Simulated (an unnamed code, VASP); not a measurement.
**Bi2Te3 (Tellurobismuthite): VASP beside the unnamed code**

One calculation is typed for both programs; each brings its own data sets. How far apart do they land? The cell is taken from a series of runs on this material, whose earlier steps may have relaxed, scaled, displaced or heated it; both programs get it as it stands.

Calculated with the unnamed code; plane waves, with VASP 6.6.1 beside it; HSE06.

## 1. The structure

The structure is trigonal, space group R-3m (No. 166). Conventional cell: a = 4.298 Å, b = 4.298 Å, c = 30.497 Å, α = 90.00°, β = 90.00°, γ = 120.00°. Nearest to Bi lie 6 Te at 3.05 to 3.22 Å. Te has 6 Bi at 3.22 Å nearest. Nearest to Te lie 3 Bi at 3.05 Å. Farther neighbours and most contacts between anions are not listed.

## 2. The unnamed code: single point, HSE06

The unnamed code runs on its PAW soft_1 files.

A single point takes one fixed geometry, so differences don't come from the geometry; what else differs is listed under the comparison.

File input.yaml:

```yaml
crystal:
  lattice:
    - [2.14914, 1.2408065575, 10.1656666667]
    - [-2.14914, 1.2408065575, 10.1656666667]
    - [0.0, -2.4816131151, 10.1656666667]
  atoms:
    - { symbol: Bi, position: [0.4003738956, 0.4003738956, 0.4003738956] }
    - { symbol: Bi, position: [0.5996261044, 0.5996261044, 0.5996261044] }
    - { symbol: Te, position: [0.0, 0.0, 0.0] }
    - { symbol: Te, position: [0.2083152131, 0.2083152131, 0.2083152131] }
    - { symbol: Te, position: [0.7916847869, 0.7916847869, 0.7916847869] }
kpoints:
  mp_grid: { grid: [4, 4, 4] }
  band_path:
    path:
      - [0.0, 0.0, 0.0]
      - [0.5, 0.5, 0.5]
      - [0.82299161, 0.17700839, 0.5]
      - [0.5, -0.17700839, 0.17700839]
      - [0.5, 0.0, 0.0]
      - [0.3385042, -0.3385042, 0.0]
      - [0.6614958, 0.0, 0.3385042]
      - [0.5, 0.0, 0.5]
    npoints: 1
hamiltonian:
  xc: hse06
  pseudopotentials: { kind: paw, paw: { folder: soft_1 } }
scf:
  occupations: { method: fixed }
  n_extra_bands: 5
output:
  eigenvalues: true
```

On the command line:

```
dft run input.yaml --threads 2 --pin off --max-ram 73728MiB --backend cuda --events-out ev --progress --plain --runs-dir out --devices 1 --max-vram 13GiB
```

Numbers of over 12 decimals in the logs are rounded to 6 here.

What it wrote:

```text
basis.fft_grid_basis auto: the FFT boxes are laid along the combinations [[1, 0, -1], [0, 1, -1], [0, 0, 1]] of the cell's own vectors, 4.298, 4.298 and 10.464 Å long. The dense box has 30×30×72 points. Along the cell's own vectors, as sized, it would have 72×72×72, 5.76 times as many. Of the 12 symmetry operations that the crystal satisfies within crystal.symmetry.tolerance (time reversal apart; of a slab, those tha [...]
scf.n_extra_bands = 5 over 39 filled bands (N_el = 78.0): the run solves 44 bands
GPUs: using 1 of 1 available (devices: 1).
Engine: dft, x86_64-unknown-linux-gnu
Pseudopotentials: kind: paw
Pseudopotential: Bi, paw, valence charge 15, recommended cutoff 420 eV (normal), soft_1/Bi.paw
Pseudopotential: Te, paw, valence charge 16, recommended cutoff 420 eV (normal), soft_1/Te.paw
Functional definition: HSE06
  parameter a = 0.25
  parameter omega = 0.11/bohr
  exchange = pbe_x - a*pbe_x_sr(omega) + a*exact_x_sr(omega)
  correlation = pbe_c
davidson cushion auto → on  (no smearing: the cushion is to keep the highest requested band from converging to the state above it; pin scf.eigensolver.cushion to override)
device memory: the entry about to start is reckoned to put 1.8 GiB on a device that reports 47.9 GiB free (of which the cap on the GPU budget leaves the run 13.0 GiB)
GPU FFT provider: cuFFT
GPU libraries: cuBLAS 13.8.2, cuFFT 12.4.0, cuSOLVER 12.3.4
Crystal: 5 atoms, lattice volume = 162.651 Å³
Basis set: ecut = 420 eV, 3171 PW (Γ), FFT grids on a1−a3, a2−a3, a3
Bands: 44, of which v1, the nominal top of the filled ones, is band 39 counted from 1 (38 counted from 0)
Symmetry: 12 space group operations
Space group: R-3m (ITA 166), of the structure as read, at distance tolerance 5.5e-5 Å
k-points: 13 of 64
Non-local potential: Bi, projectors of the file, l = 0: 2, l = 1: 2, l = 2: 2, l = 3: 1
Non-local potential: Te, projectors of the file, l = 0: 2, l = 1: 2, l = 2: 2, l = 3: 1
PAW form: soft (Blöchl's): semilocal exchange-correlation on the pseudo side does not see the compensation charge
PAW frozen core: Bi, regenerated for the run's functional, and the local potential with it (the file was generated under x = pbe(κ = 0.804, μ = 0.219515), c = pbe(β = 0.066725))
PAW frozen core: Te, regenerated for the run's functional, and the local potential with it (the file was generated under x = pbe(κ = 0.804, μ = 0.219515), c = pbe(β = 0.066725))
PAW one-centre angular grid: Bi, 590 points (default); XC on 64 Gauss nodes
PAW one-centre angular grid: Te, 590 points (default); XC on 64 Gauss nodes
Initial density: superposition of atomic densities (chi_scale 0.1, normalization cell, long waves kept (reshape's long-wave potential 0.06 eV rms))
Initial wavefunctions: pseudopotential atomic-orbital guess
GPU buffer pool allocated for 64800 grid points (all kernels)
GPU transforms: local potential and band sums: pruned to the plane-wave sphere, on 30×30×72
Functional: x = pbe(κ = 0.804, μ = 0.219515), c = pbe(β = 0.066725), warm-up for x = pbe(κ = 0.804, μ = 0.219515) + 0.25 (exact − pbe) at short range (hse, ω = 0.207870 Å⁻¹), c = pbe(β = 0.066725); HSE06 as pw.x's `hse` composes it (authors' and Libxc's form: `xc: wpbeh`)
iter 1 solved again at ethr=7.74e-4 eV; its pass at ethr=1.00e-1 eV (dr2=6.04e-1 eV) is discarded
SCF iter   1: F=—  HF=-45739.723597 eV  |F-HF|=—  |Δ(HF+E_count)|=         —  Δρ=1.52e-2  dr2=5.94e-1  ethr=7.74e-4  ⟨swp⟩=7.0  Hψ=3237  notcnv=0
preconditioner: auto → none  [insulator: Δε(μ)=0.337 eV  Ē_g=7.790 eV  n_scr=42 (ndim 8)  ℏωp=15.4 eV  f_vac=0.004]
SCF iter   2: F=—  HF=-45739.663099 eV  |F-HF|=—  |Δ(HF+E_count)|=   6.05e-2  Δρ=7.36e-3  dr2=2.33e-1  ethr=7.61e-4  ⟨swp⟩=4.0  Hψ=1490  notcnv=0
SCF iter   3: F=—  HF=-45739.712692 eV  |F-HF|=—  |Δ(HF+E_count)|=   4.96e-2  Δρ=6.93e-3  dr2=7.62e-1  ethr=2.98e-4  ⟨swp⟩=4.1  Hψ=1473  notcnv=0  recentre
SCF iter   4: F=—  HF=-45739.640194 eV  |F-HF|=—  |Δ(HF+E_count)|=   7.25e-2  Δρ=3.85e-3  dr2=7.34e-2  ethr=2.98e-4  ⟨swp⟩=4.0  Hψ=1384  notcnv=0
iter 5 solved again at ethr=1.22e-6 eV; its pass at ethr=9.41e-5 eV (dr2=9.52e-4 eV) is discarded
SCF iter   5: F=—  HF=-45739.637285 eV  |F-HF|=—  |Δ(HF+E_count)|=   2.91e-3  Δρ=9.60e-4  dr2=1.02e-3  ethr=1.22e-6  ⟨swp⟩=4.5  Hψ=2897  notcnv=0
SCF iter   6: F=—  HF=-45739.637434 eV  |F-HF|=—  |Δ(HF+E_count)|=   1.50e-4  Δρ=2.70e-4  dr2=1.60e-4  ethr=1.22e-6  ⟨swp⟩=3.0  Hψ=1524  notcnv=0
SCF iter   7: F=-45739.637419 eV  HF=-45739.637419 eV  |F-HF|=3.61e-8  |Δ(HF+E_count)|=   1.55e-5  Δρ=7.94e-5  dr2=5.38e-6  ethr=2.05e-7  ⟨swp⟩=3.0  Hψ=1320  notcnv=0
SCF 1 stopped early in 7 iterations: F = -45739.637419 eV  dr2 = 5.38e-6
  greatest PAW one-centre occupation: 0.998 electrons in one spin orbital (limit 2), on the Te atom at site 4 (counted from 0), in its partial waves of l = 2
device memory: the entry about to start is reckoned to put 2.5 GiB (of the 2.6 GiB reckoned in all, the device holds 0.1 GiB already) on a device that reports 47.0 GiB free (of which the cap on the GPU budget leaves the run 13.0 GiB)
GPU FFT provider: cuFFT
GPU libraries: cuBLAS 13.8.2, cuFFT 12.4.0, cuSOLVER 12.3.4
Initial density: handed on by an earlier stage of this run
Initial wavefunctions: those handed on with the density
GPU buffer pool allocated for 64800 grid points (all kernels)
GPU transforms: local potential and band sums: pruned to the plane-wave sphere, on 30×30×72
Functional: x = pbe(κ = 0.804, μ = 0.219515) + 0.25 (exact − pbe) at short range (hse, ω = 0.207870 Å⁻¹), c = pbe(β = 0.066725); HSE06 as pw.x's `hse` composes it (authors' and Libxc's form: `xc: wpbeh`)
Exchange kernel: α = 0.2500, screened, ω = 0.2079 Å⁻¹, Wigner–Seitz truncation, v(0) = 1040.6223 eV·Å³, q-mesh 4×4×4, nearest image of the exchange supercell L = 17.19 Å, pair-density grid 25×25×72, without the augmentation charges, whose exchange is taken in its separable form by FFT convolution over the k-point mesh (the finest that the files' search goes to), smooth part of the exact exchange by density-matrix convolution in up to 4.77 GiB of GPU memory as planned if the GPU has room (build and FFT work areas not counted)
Frozen-core exchange: fock
SCF iter   1: F=—  HF=-45760.053641 eV  |F-HF|=—  |Δ(HF+E_count)|=         —  Δρ=3.73e-3  dr2=3.18e-2  ethr=6.89e-8  ⟨swp⟩=9.4  Hψ=3512  notcnv=0
preconditioner: auto → none  [insulator: Δε(μ)=0.646 eV  Ē_g=8.749 eV  n_scr=42 (ndim 8)  ℏωp=15.4 eV  f_vac=0.009]
SCF iter   2: F=—  HF=-45760.045509 eV  |F-HF|=—  |Δ(HF+E_count)|=   8.13e-3  Δρ=1.02e-3  dr2=3.26e-3  ethr=6.89e-8  ⟨swp⟩=6.8  Hψ=2652  notcnv=0
SCF iter   3: F=—  HF=-45760.059527 eV  |F-HF|=—  |Δ(HF+E_count)|=   1.40e-2  Δρ=7.21e-4  dr2=8.37e-4  ethr=6.89e-8  ⟨swp⟩=5.5  Hψ=2628  notcnv=0
SCF iter   4: F=—  HF=-45760.059308 eV  |F-HF|=—  |Δ(HF+E_count)|=   2.19e-4  Δρ=5.19e-5  dr2=4.95e-5  ethr=6.89e-8  ⟨swp⟩=4.4  Hψ=1853  notcnv=0
SCF iter   5: F=—  HF=-45760.059644 eV  |F-HF|=—  |Δ(HF+E_count)|=   3.37e-4  Δρ=9.39e-5  dr2=2.63e-5  ethr=4.70e-9  ⟨swp⟩=5.6  Hψ=2436  notcnv=0
SCF iter   6: F=-45760.059638 eV  HF=-45760.059638 eV  |F-HF|=2.84e-7  |Δ(HF+E_count)|=   5.82e-6  Δρ=9.13e-6  dr2=1.72e-6  ethr=4.70e-9  ⟨swp⟩=4.0  Hψ=1737  notcnv=0
SCF 2 stopped early in 6 iterations: F = -45760.059638 eV  dr2 = 1.72e-6
hybrid outer 1: dexx = +1.625e-2 eV, tail = 6.89e-5 eV
GPU FFT provider: cuFFT
GPU libraries: cuBLAS 13.8.2, cuFFT 12.4.0, cuSOLVER 12.3.4
GPU buffer pool allocated for 64800 grid points (all kernels)
GPU transforms: local potential and band sums: pruned to the plane-wave sphere, on 30×30×72
Exchange kernel: α = 0.2500, screened, ω = 0.2079 Å⁻¹, Wigner–Seitz truncation, v(0) = 1040.6223 eV·Å³, q-mesh 4×4×4, nearest image of the exchange supercell L = 17.19 Å, pair-density grid 25×25×72, without the augmentation charges, whose exchange is taken in its separable form by FFT convolution over the k-point mesh (the finest that the files' search goes to), smooth part of the exact exchange by density-matrix convolution in up to 4.77 GiB of GPU memory as planned if the GPU has room (build and FFT work areas not counted)
Frozen-core exchange: fock
SCF iter   1: F=—  HF=-45760.059032 eV  |F-HF|=—  |Δ(HF+E_count)|=         —  Δρ=3.28e-5  dr2=2.48e-6  ethr=4.42e-7  ⟨swp⟩=3.1  Hψ=1291  notcnv=0
preconditioner: auto → none  [insulator: Δε(μ)=0.667 eV  Ē_g=8.746 eV  n_scr=42 (ndim 8)  ℏωp=15.4 eV  f_vac=0.009]
iter 2 solved again at ethr=2.17e-10 eV; its pass at ethr=2.92e-9 eV (dr2=1.69e-7 eV) is discarded
SCF iter   2: F=—  HF=-45760.059032 eV  |F-HF|=—  |Δ(HF+E_count)|=   5.18e-7  Δρ=1.31e-5  dr2=3.64e-7  ethr=2.17e-10  ⟨swp⟩=2.0  Hψ=3228  notcnv=0
SCF iter   3: F=-45760.059033 eV  HF=-45760.059033 eV  |F-HF|=1.45e-8  |Δ(HF+E_count)|=   1.01e-6  Δρ=4.55e-6  dr2=3.75e-8  ethr=2.17e-10  ⟨swp⟩=5.2  Hψ=1832  notcnv=0  defer=1
SCF 3 converged in 3 iterations: F = -45760.059033 eV  dr2 = 3.75e-8
hybrid outer 2: dexx = +1.143e-6 eV, tail = 1.06e-7 eV, Δε = 2.04e-3 eV (about 1.15e-4 eV left of the loop's levels)
the search or the solves at the SCF's close seem to have found levels that the self-consistency loop had missed (the run counts 1). By its estimate they hold under 1e-12 electrons; where the run keeps them, the occupations were computed again with them
device memory: the entry about to start is reckoned to put 1.0 GiB on a device that reports 41.9 GiB free (of which the cap on the GPU budget leaves the run 13.0 GiB)
NSCF: frozen V_eff on 8 k-points
hybrid SCF converged: 2 outer / 9 inner (+7 warm-up), last move |dexx| = 1.14e-6 eV, tail = 1.06e-7 eV
Stability not checked: this state was not tested for a lower state beside it, because the functional holds exact exchange (a hybrid, or Hartree-Fock), whose exchange loop this test does not read (fock_operator; see scf.lower_state_search)
Free energy (F): -45760.059033 eV
Frozen-core exchange: fock
Harris-Foulkes:  -45760.059033 eV  (|F-HF|=1.45e-8)
Internal energy: -45760.059033 eV  (E = F + TS)
E sigma→0 (E₀):  -45760.059033 eV
Fermi energy:    9.868580 eV
--- Per-component energies (eV) ---
  E_band       = -1101.875203
  E_kinetic    = 1019.448745
  E_local      = -7356.768908  (includes V_loc(G=0)·N_el)
  E_nonlocal   = 1008.369675
  E_hartree    = 3361.991983
  E_xc         = -540.911316
  E_vxc        = -457.507430  (∫ρ·V_xc dr)
  E_exx        = -205.305945  (= α·E_x^exact, valence–valence)
  E_paw        = -35284.614550  (= ΣΔE_a)
  E_vpaw       = -1628.785791  (= ΣTr[D̂ρ^β])
  E_aug_tail   = 0.000693  (compensation charges beyond the density's cutoff)
  E_ewald      = -7762.029937
  E_core_change = -0.239474  (= ΣΔE_core)
  E_smearing   = -0.000000  (= −TS)
  E_closure    = -0.000000  (closes the sum)
  Σ components = -45760.059033   (vs F -45760.059033, Δ=-7.28e-12)
--- Band table (eV; the first three rows and the last of 13) ---
  k-point 0: bands = [... 35 lower, 7.7600, 8.7271, 8.7271, 9.8686, 10.5360, 10.6791, 10.6791, 12.2908, ... 1 higher]
  k-point 1: bands = [... 35 lower, 7.4679, 8.5508, 8.6823, 9.0203, 11.0562, 11.5311, 11.5793, 12.8009, ... 1 higher]
  k-point 2: bands = [... 35 lower, 6.3200, 6.7335, 8.6006, 9.1735, 10.6323, 11.0041, 12.8724, 12.9235, ... 1 higher]
  k-point 12: bands = [... 35 lower, 8.2278, 8.3783, 8.3783, 9.3432, 11.0953, 11.2428, 11.2428, 11.7640, ... 1 higher]
```

Elapsed: 34 s, on 1 × NVIDIA H100 80GB HBM3 (shared by up to 6 runs) with 2 threads of AMD EPYC 7R13 (Zen 3), shared host; peak memory 1.8 GiB.

## 3. VASP: single point, HSE06

The same cell, functional and mesh now go to VASP, with its own data sets.

Lines of VASP's logs that name or quote its potential files are left out.

The run reads the wave functions of an earlier VASP run, which isn't shown here.

File INCAR:

```
SYSTEM = Bi2Te3
PREC = Accurate
ENCUT = 400
EDIFF = 1E-06
NELM = 100
ISMEAR = 0
SIGMA = 0.01
LREAL = .FALSE.
ALGO = Normal
LHFCALC = .TRUE.
AEXX = 0.25
GGA = PE
HFSCREEN = 0.208
LASPH = .TRUE.
NBANDS = 30
PRECFOCK = Fast
LORBIT = 11
LWAVE = .FALSE.
LCHARG = .FALSE.
KPAR = 8
NCORE = 2
ISIF = 2
```

File POSCAR:

```
Bi2Te3
1.0
    2.1491400000      1.2408065575     10.1656666667
   -2.1491400000      1.2408065575     10.1656666667
    0.0000000000     -2.4816131151     10.1656666667
Bi Te
2 3
Direct
    0.4003738956      0.4003738956      0.4003738956
    0.5996261044      0.5996261044      0.5996261044
    0.0000000000      0.0000000000      0.0000000000
    0.2083152131      0.2083152131      0.2083152131
    0.7916847869      0.7916847869      0.7916847869
```

File KPOINTS:

```
Automatic mesh
0
Gamma
4 4 4
0 0 0
```

Potentials, in the order of the species: Bi_d and Te (PBE family, release 64).

On the command line:

```
mpirun -np 16 vasp_std
```

What it wrote:

```text
[banner, memory and clock lines left out]
running   16 mpi-ranks, on    1 nodes
 distrk:  each k-point on    2 cores,    8 groups
 distr:  one band on    2 cores,    1 groups

 POSCAR found type information on POSCAR BiTe
 POSCAR found :  2 types and       5 ions
 LDA part: xc-table for (Slater+PW92), standard interpolation
 found WAVECAR, reading the header
 POSCAR, INCAR and KPOINTS ok, starting setup
 FFT: planning ... GRIDC
 FFT: planning ... GRID_SOFT
 FFT: planning ... GRID
 reading WAVECAR
 the WAVECAR file was read successfully
 initial charge from wavefunction
 entering main loop
       N       E                     dE             d eps       ncg     rms          rms(c)
DAV:   1    -0.221809383552E+02   -0.22181E+02   -0.30056E+00   780   0.109E+01    0.174E+01
DAV:   2    -0.222069169204E+02   -0.25979E-01   -0.13547E-01  1110   0.224E+00    0.116E+01
DAV:   3    -0.222053618721E+02    0.15550E-02   -0.67662E-03  1038   0.461E-01    0.726E+00
DAV:   4    -0.222052369241E+02    0.12495E-03   -0.14107E-03   934   0.195E-01    0.437E+00
DAV:   5    -0.222051772052E+02    0.59719E-04   -0.23666E-04   864   0.111E-01    0.263E+00
DAV:   6    -0.222051641688E+02    0.13036E-04   -0.10662E-04   872   0.574E-02    0.159E+00
DAV:   7    -0.222051644226E+02   -0.25379E-06   -0.17964E-05   768   0.237E-02    0.960E-01
DAV:   8    -0.222051690718E+02   -0.46491E-05   -0.61714E-06   780   0.138E-02    0.579E-01
DAV:   9    -0.222051730728E+02   -0.40010E-05   -0.16985E-06   586   0.799E-03    0.348E-01
DAV:  10    -0.222051758196E+02   -0.27468E-05   -0.52884E-07   480   0.526E-03    0.208E-01
DAV:  11    -0.222051777220E+02   -0.19023E-05   -0.28601E-07   474   0.438E-03    0.125E-01
DAV:  12    -0.222051788702E+02   -0.11482E-05   -0.15842E-07   480   0.302E-03    0.749E-02
DAV:  13    -0.222051795826E+02   -0.71246E-06   -0.69876E-08   474   0.244E-03
   1 F= -.22205180E+02 E0= -.22205180E+02  d E =-.816963E-85
```

[end of part 1 of 2]

[Lines on the potential files, build, host, timing and source positions are cut from VASP's logs without a mark.]

[Logs are printed without paths, hosts, clocks, repeated set-up lines and the standing remarks that a program may print on its own settings, such as how far it seeks lower states.]

[Hosts, paths, dates, database ids (printed as entryN), source tags and the programs' standing remarks are cut or masked in the printed files.]

[VASP runs that did not converge can be left out without a line of their own.]
